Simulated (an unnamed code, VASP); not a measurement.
# Cross-check of Mg (Magnesium) between VASP and the unnamed code

One calculation is typed for both programs; each brings its own data sets. How far apart do they land? The cell is taken from a series of runs on this material, whose earlier steps may have relaxed, scaled, displaced or heated it; both programs get it as it stands.

Calculated with the unnamed code; plane waves, with VASP 6.6.1 beside it; r2SCAN with rVV10.

## (1) Set-up

The structure is hexagonal, space group P6_3/mmc (No. 194). Conventional cell: a = 3.178 Å, b = 3.178 Å, c = 5.144 Å, α = 90.00°, β = 90.00°, γ = 120.00°. Nearest to Mg lie 12 Mg at 3.16 to 3.18 Å.

Coordinates:

```xyz
2
Lattice="3.1777 0.0000 0.0000 -1.5888 2.7520 0.0000 0.0000 0.0000 5.1437" Properties=species:S:1:pos:R:3 pbc="T T T"
Mg    0.0000    1.8346    1.2859
Mg    1.5888    0.9173    3.8578
```

## (2) VASP: relaxation of cell and atoms, r2SCAN with rVV10

The relaxed volume is the usual yardstick between codes: in a stiff, nearly cubic crystal its relative difference is about their pressure difference at one cell divided by the bulk modulus.

Lines of VASP's logs that name or quote its potential files are left out.

Contents of INCAR:

```
SYSTEM = Mg
PREC = Accurate
ENCUT = 660
EDIFF = 1E-07
NELM = 120
ISMEAR = 1
SIGMA = 0.2
LREAL = .FALSE.
ALGO = Normal
METAGGA = R2SCAN
LUSE_VDW = .TRUE.
IVDW_NL = 2
BPARAM = 11.95
CPARAM = 0.0093
LASPH = .TRUE.
NBANDS = 8
LORBIT = 11
LWAVE = .FALSE.
LCHARG = .FALSE.
ISIF = 3
IBRION = 2
NSW = 80
EDIFFG = -0.005
GGA_COMPAT = .FALSE.
NELMIN = 4
LMIXTAU = .TRUE.
KPAR = 2
```

Contents of POSCAR:

```
Mg
1.0
    3.1776830000      0.0000000000      0.0000000000
   -1.5888410000      2.7519540000      0.0000000000
    0.0000000000      0.0000000000      5.1436830000
Mg
2
Direct
    0.3333331236      0.6666665619      0.2500000000
    0.6666664570      0.3333332285      0.7500000000
```

Contents of KPOINTS:

```
Automatic mesh
0
Gamma
18 18 10
0 0 0
```

The projector-augmented-wave data sets are Mg (PBE family, release 64).

The run is started by

```console
$ mpirun -np 2 vasp_std
```

Numbers of over 12 decimals in the logs are rounded to 6 here.

Log:

```text
[banner, memory and clock lines left out]
running    2 mpi-ranks, on    1 nodes
 distrk:  each k-point on    1 cores,    2 groups
 distr:  one band on    1 cores,    1 groups

 POSCAR found type information on POSCAR Mg
 POSCAR found :  1 types and       2 ions
|                                                                             |
|               ----> ADVICE to this user running VASP <----                  |
|                                                                             |
|     You have switched on vdW-DFT.                                           |
|     This routine was written and supplied by Jiri Klimes. We recommend      |
|     that you carefully read and cite the following publications:            |
|       J. Klimes, D.R. Bowler, A. Michelides                                 |
|          J. Phys.: Cond Matt. 22 022201 (2010)                              |
|       J. Klimes, D.R. Bowler, A. Michelides                                 |
|          Phys. Rev. B. 83, 195131 (2011)                                    |
|     and references therein.                                                 |
|                                                                             |

|                                                                             |
|               ----> ADVICE to this user running VASP <----                  |
|                                                                             |
|     You enforced a specific xc type in the INCAR file but a different       |
|     [... a line on the potential file left out ...]
|     I HOPE YOU KNOW WHAT YOU ARE DOING!                                     |
|                                                                             |

 LDA part: xc-table for (None), standard interpolation
 POSCAR, INCAR and KPOINTS ok, starting setup
 FFT: planning ... GRIDC
 FFT: planning ... GRID_SOFT
 FFT: planning ... GRID
 WAVECAR not read
 entering main loop
       N       E                     dE             d eps       ncg     rms          rms(c)
Total rVV10 correction in eV:      0.2410354    10.5513600
Total rVV10 correction in eV:      0.2410354    10.5513600
DAV:   1    -0.502165834105E+01   -0.50217E+01   -0.15715E+03  3552   0.448E+02
DAV:   2    -0.807636405516E+01   -0.30547E+01   -0.29219E+01  4800   0.254E+01
DAV:   3    -0.809634695371E+01   -0.19983E-01   -0.19976E-01  4928   0.272E+00
DAV:   4    -0.809641822824E+01   -0.71275E-04   -0.71274E-04  4880   0.128E-01
DAV:   5    -0.809641840894E+01   -0.18071E-06   -0.18064E-06  4976   0.526E-03    0.964E-01
Total rVV10 correction in eV:      0.2401711    10.5513600
Total rVV10 correction in eV:      0.2401711    10.5513600
DAV:   6    -0.803695323775E+01    0.59465E-01   -0.90919E-02  4312   0.148E+00    0.695E-01
Total rVV10 correction in eV:      0.2392787    10.5513600
Total rVV10 correction in eV:      0.2392787    10.5513600
DAV:   7    -0.805587351052E+01   -0.18920E-01   -0.47697E-02  4096   0.184E+00    0.132E-01
Total rVV10 correction in eV:      0.2393176    10.5513600
Total rVV10 correction in eV:      0.2393176    10.5513600
DAV:   8    -0.805777381747E+01   -0.19003E-02   -0.11493E-02  3656   0.798E-01    0.302E-02
Total rVV10 correction in eV:      0.2392851    10.5513600
Total rVV10 correction in eV:      0.2392851    10.5513600
DAV:   9    -0.805759477215E+01    0.17905E-03   -0.14440E-03  3856   0.321E-01    0.233E-02
Total rVV10 correction in eV:      0.2392644    10.5513600
Total rVV10 correction in eV:      0.2392644    10.5513600
DAV:  10    -0.805788794551E+01   -0.29317E-03   -0.58310E-04  3864   0.204E-01    0.672E-03
Total rVV10 correction in eV:      0.2392635    10.5513600
Total rVV10 correction in eV:      0.2392635    10.5513600
DAV:  11    -0.805793655403E+01   -0.48609E-04   -0.13900E-05  4384   0.385E-02    0.166E-03
Total rVV10 correction in eV:      0.2392625    10.5513600
Total rVV10 correction in eV:      0.2392625    10.5513600
DAV:  12    -0.805792852867E+01    0.80254E-05   -0.76947E-07  4432   0.569E-03    0.117E-03
Total rVV10 correction in eV:      0.2392599    10.5513600
Total rVV10 correction in eV:      0.2392599    10.5513600
DAV:  13    -0.805793592899E+01   -0.74003E-05   -0.12254E-06  3872   0.110E-02    0.327E-04
Total rVV10 correction in eV:      0.2392601    10.5513600
Total rVV10 correction in eV:      0.2392601    10.5513600
DAV:  14    -0.805793301186E+01    0.29171E-05   -0.44235E-07  3824   0.510E-03    0.748E-05
Total rVV10 correction in eV:      0.2392602    10.5513600
Total rVV10 correction in eV:      0.2392602    10.5513600
DAV:  15    -0.805793313477E+01   -0.12291E-06   -0.10165E-08  2312   0.529E-04    0.345E-05
Total rVV10 correction in eV:      0.2392601    10.5513600
Total rVV10 correction in eV:      0.2392601    10.5513600
DAV:  16    -0.805793300641E+01    0.12836E-06   -0.63098E-10  1992   0.192E-04    0.255E-05
Total rVV10 correction in eV:      0.2392601    10.5513600
Total rVV10 correction in eV:      0.2392601    10.5513600
DAV:  17    -0.805793309997E+01   -0.93559E-07   -0.42133E-10  2056   0.126E-04
Total rVV10 correction in eV:      0.2392601    10.5513600
Total rVV10 correction in eV:      0.2392601    10.5513600
Total rVV10 correction in eV:      0.2392601    10.5513600
Total rVV10 correction in eV:      0.2392601    10.5513600
   1 F= -.80579331E+01 E0= -.80579366E+01  d E =-.805793E+01
[...]
2 F= -.80583119E+01 E0= -.80583315E+01  d E =-.378764E-03
[...]
3 F= -.80583325E+01 E0= -.80583559E+01  d E =-.399369E-03
[...]
4 F= -.80583333E+01 E0= -.80583574E+01  d E =-.400246E-03
 curvature:  -0.64 expect dE=-0.930E-05 dE for cont linesearch -0.115E-09
 trial: gam= 0.02486 g(F)=  0.414E-45 g(S)=  0.146E-04 ort =-0.330E-06 (trialstep = 0.106E+01)
 search vector abs. value=  0.150E-04
 bond charge predicted
       N       E                     dE             d eps       ncg     rms          rms(c)
Total rVV10 correction in eV:      0.2388731    10.5513600
Total rVV10 correction in eV:      0.2388731    10.5513600
DAV:   1    -0.805834584667E+01   -0.12433E-04   -0.39721E-05  4592   0.267E-02    0.263E-03
Total rVV10 correction in eV:      0.2388732    10.5513600
Total rVV10 correction in eV:      0.2388732    10.5513600
DAV:   2    -0.805834563698E+01    0.20968E-06   -0.28534E-07  4008   0.339E-03    0.164E-03
Total rVV10 correction in eV:      0.2388734    10.5513600
Total rVV10 correction in eV:      0.2388734    10.5513600
DAV:   3    -0.805834549185E+01    0.14513E-06   -0.64131E-08  3496   0.146E-03    0.757E-05
Total rVV10 correction in eV:      0.2388734    10.5513600
Total rVV10 correction in eV:      0.2388734    10.5513600
DAV:   4    -0.805834545234E+01    0.39511E-07   -0.86263E-09  1968   0.435E-04
Total rVV10 correction in eV:      0.2388734    10.5513600
Total rVV10 correction in eV:      0.2388734    10.5513600
Total rVV10 correction in eV:      0.2388734    10.5513600
Total rVV10 correction in eV:      0.2388734    10.5513600
   5 F= -.80583455E+01 E0= -.80583704E+01  d E =-.121061E-04
 trial-energy change:   -0.000012  1 .order   -0.000012   -0.000015   -0.000009
 step:   2.6790(harm=  2.6790)  dis= 0.00000  next Energy=    -8.058353 (dE=-0.196E-04)
 reached required accuracy - stopping structural energy minimisation
```

OUTCAR, selected parts (step 2):

```text
ion  position               nearest neighbor table
   1  0.333  0.667  0.250-   2 3.16   2 3.16   2 3.16   2 3.16   2 3.16   2 3.16
   2  0.667  0.333  0.750-   1 3.16   1 3.16   1 3.16   1 3.16   1 3.16   1 3.16

  LATTYP: Found a hexagonal cell.
 ALAT       =     3.1776830000
 C/A-ratio  =     1.6186897812

 Subroutine GETGRP returns: Found 24 space group operations
 (whereof 12 operations were pure point group operations)

The static configuration has the point symmetry D_3d.
 The point group associated with its full space group is D_6h.

 Found    222 irreducible k-points:

   k-points           NKPTS =    222   k-points in BZ     NKDIM =    222   number of bands    NBANDS=      8

   dimension x,y,z NGX =    28 NGY =   28 NGZ =   48
   dimension x,y,z NGXF=    56 NGYF=   56 NGZF=   96

   ENCUT  =  660.0 eV  48.51 Ry    6.96 a.u.   6.66  6.66 10.77*2*pi/ulx,y,z

   NELECT =       4.0000    total number of electrons

 k-points in reciprocal lattice and weights: Automatic mesh
   0.00000000  0.00000000  0.00000000       0.000
   0.05555556  0.00000000  0.00000000       0.002
   0.11111111  0.00000000  0.00000000       0.002
   0.16666667  0.00000000  0.00000000       0.002
   0.22222222 -0.00000000  0.00000000       0.002
   0.27777778  0.00000000  0.00000000       0.002
   0.33333333  0.00000000  0.00000000       0.002
   0.38888889  0.00000000  0.00000000       0.002
   0.44444444 -0.00000000  0.00000000       0.002
[...]
0.33333333  0.27777778  0.50000000       0.004
   0.33333333  0.33333333  0.50000000       0.001

 average (electrostatic) potential at core
       1 -42.2902       2 -42.2902

 E-fermi :   2.7835

 k-point     1 :       0.0000    0.0000    0.0000
  band No.  band energies     occupation
      1      -4.7297      2.00000
      2       0.8637      2.00000
      3       1.6435      2.00000
      4      14.5978      0.00000
      5      14.5978      0.00000
      6      14.8033      0.00000
      7      14.8033      0.00000
      8      15.5858      0.00000

 k-point     2 :       0.0556    0.0000    0.0000
  band No.  band energies     occupation
      1      -4.6640      2.00000
      2       0.9242      2.00000
      3       1.7059      2.00000
      4      13.0884      0.00000
      5      13.7730      0.00000
      6      14.5947      0.00000
      7      15.7127      0.00000
      8      16.3418      0.00000

 k-point     3 :       0.1111    0.0000    0.0000
  band No.  band energies     occupation
      1      -4.4671      2.00000
      2       1.1057      2.00000
      3       1.8918      2.00000
      4      11.2456      0.00000
      5      12.9559      0.00000
      6      13.7622      0.00000
      7      16.3200      0.00000
      8      16.6130      0.00000

  Total        0.0082017      0.0082017     -0.0094160      0.0000000      0.0000000      0.0000000
  in kB        0.2944962      0.2944962     -0.3380973      0.0000001      0.0000000      0.0000000
  external PRESSURE =       0.0836317 kB  Pullay stress =       0.0000000 kB

  energy-cutoff  :      660.00
  volume of cell :       44.62
      direct lattice vectors                 reciprocal lattice vectors
     3.171651070 -0.000000001 -0.000000000     0.315293195  0.182034567  0.000000000
    -1.585825037  2.746730197  0.000000000     0.000000000  0.364069249  0.000000000
    -0.000000000 -0.000000000  5.121929168     0.000000000 -0.000000000  0.195238936

 POSITION                                       TOTAL-FORCE (eV/Angst)
 -----------------------------------------------------------------------------------
     -0.00000      1.83115      1.28048         0.000000     -0.000000      0.000000
      1.58583      0.91558      3.84145        -0.000000      0.000000     -0.000000
 -----------------------------------------------------------------------------------
    total drift:                               -0.000009     -0.000005      0.000000

  FREE ENERGIE OF THE ION-ELECTRON SYSTEM (eV)
  ---------------------------------------------------
  free  energy   TOTEN  =        -8.0583454523 eV

  energy  without entropy=       -8.0584201566  energy(sigma->0) =       -8.05837035

 reached required accuracy - stopping structural energy minimisation

 total charge
# of ion       s       p       d       tot
------------------------------------------
    1        0.194   0.135   0.012   0.340
    2        0.194   0.135   0.012   0.340
--------------------------------------------------
tot          0.387   0.270   0.023   0.680

[... 3 further parts left out ...]
```

CONTCAR:

```
Mg
   1.00000000000000
     3.1716510699601583   -0.0000000010971826   -0.0000000000000000
    -1.5858250368793751    2.7467301970581199    0.0000000000000000
    -0.0000000000000000   -0.0000000000000000    5.1219291677829322
  Mg
     2
Direct
     0.3333331235999992    0.6666665619000014    0.2500000000000000
     0.6666664569999980    0.3333332285000026    0.7500000000000000
```

The run keeps the 24 symmetry operations of its start, so it cannot find a distortion of lower symmetry.

(Part 1 of 2 ends here.)

[Lines on the potential files, build, host, timing and source positions are cut from VASP's logs without a mark.]

[Logs are printed without paths, hosts, clocks, repeated set-up lines and the standing remarks that a program may print on its own settings, such as how far it seeks lower states.]

[Hosts, paths, dates, database ids (printed as entryN), source tags and the programs' standing remarks are cut or masked in the printed files.]

[VASP runs that did not converge can be left out without a line of their own.]
